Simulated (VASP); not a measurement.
# NaHg2 under changes of volume

One of the cells (24.056 Å³/atom); the others are scaled copies at fixed shape and fractional positions:

```
CELL_PARAMETERS angstrom
5.06231 0.00000 0.00000
-2.53115 4.38409 0.00000
0.00000 0.00000 3.25179
ATOMIC_POSITIONS crystal
Hg 0.66667 0.33333 0.50000
Hg 0.33333 0.66667 0.50000
Na 0.00000 0.00000 0.00000
```

- Program: VASP 6.6.1
- Functional: PBE
- Potentials or basis: VASP PAW PBE potentials, release 64 (Hg, Na_pv)
- Cutoff: 520 eV
- k mesh: 6 × 6 × 8
- Occupations: fermi-dirac, width 0.05 eV
- Spin: no spin polarisation

```csv
volume (Å³/atom),energy over the lowest point (meV/atom),pressure (GPa)
22.170,53.46,5.7
22.641,38.16,4.6
23.113,?,?
24.056,9.24,2.1
24.528,3.85,1.5
25.000,0.00,1.0
```

Question: What does the run at 23.113 Å³/atom give?

Answer: Energy over the lowest point 26.00 meV/atom; pressure 3.6 GPa.

Worked out: A Birch-Murnaghan fit of order 3 (a polynomial in V^(-2/3)) to the other rows has no minimum within the range. It gives 25.99 meV/atom at 23.113 Å³/atom, against the run's 26.00, and -dE/dV = 3.7 GPa, against 3.6.

Energies are extrapolated to zero smearing.

Time and hardware: 5 timed runs behind this (PBE equation of state; inputs of 3 atoms) took 23 to 24 s of wall time each (median 24 s), on one MPI rank of Intel Xeon Platinum 8559C (Emerald Rapids). Launch command: `mpirun -np 1 vasp_std > vasp.out`. The hosts were shared with other jobs.
